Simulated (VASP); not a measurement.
## BiO: equation of state with PBEsol

Crystal: BiO.

```
Bi O
1.0
     1.99990    1.15464    3.12233
    -1.99990    1.15464    3.12233
     0.00000   -2.30928    3.12233
Bi O
1 1
Direct
  0.00727 0.00727 0.00727
  0.26773 0.26773 0.26773
```

The cell comes from a database or a generator and needn't be the stable form of this composition.

* Program: VASP 6.6.1
* Task: equation of state
* Functional: PBEsol
* Potentials or basis: VASP PAW PBE potentials, release 64 (Bi_d, O)
* Cutoff: 520 eV
* k mesh: 8 × 8 × 8
* Occupations: fermi-dirac, width 0.05 eV
* Spin: no spin polarisation

```
Equilibrium volume                        : 20.91 Å³/atom
Bulk modulus at fixed shape and positions : 87 GPa
Pressure derivative of the bulk modulus   : 4.5
```

Energy against volume, from the lowest point:
```
volume (Å³/atom)  energy (meV/atom)
          20.332               4.29
          20.765               0.00
          21.197               0.82
          21.630               6.15
          22.063              15.52
          22.495              28.52
          22.928              44.74
```

All runs of the series together: 5.5 min on 1 thread of Intel(R) Xeon(R) Platinum 8259CL CPU @ 2.50GHz (Skylake/Cascade Lake), with other jobs on the host.

Caveat: the cell was scaled at fixed shape and fractional positions, which overstates the stiffness of a crystal with free parameters, most of all of layers and chains; the PAW data sets were made with another functional, which shifts forces and pressure a little.
